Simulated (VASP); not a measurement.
Hf7Pt8 (a cell with a defect), 15 atoms in the cell. The cell holds a defect, 15 atoms: a = 6.447 Å, b = 6.447 Å, c = 6.447 Å, α = 90.00°, β = 90.00°, γ = 90.00°. 

```yaml
Program: VASP 6.6.1
Task: single point
Functional: PBE
Potentials_or_basis: VASP PAW PBE potentials, release 64 (Hf_pv, Pt)
Cutoff: 520 eV
k_mesh: 2 × 2 × 2
Occupations: methfessel-paxton, width 0.15 eV
Spin: no spin polarisation
Dipole_correction: no
Further_INCAR_settings: LREAL = Auto; ALGO = Fast; EDIFF = 1e-06; NBANDS = 88
```

Potentials or basis: VASP PAW PBE potentials, release 64 (Hf_pv, Pt).

Command:

```console
$ cat potpaw_PBE.64/Hf_pv/POTCAR potpaw_PBE.64/Pt/POTCAR > POTCAR
$ mpirun -np 1 vasp_std > vasp.out
```

Hardware: 1 thread of Intel(R) Xeon(R) 6975P-C (Granite Rapids), with other jobs on the host.

Task: Estimate the wall time of this run.

Result: Wall time 2.9 min on 1 thread of Intel(R) Xeon(R) 6975P-C (Granite Rapids) (shared host), peak memory 0.39 GiB. Counts: scf iterations 17, k points 8.
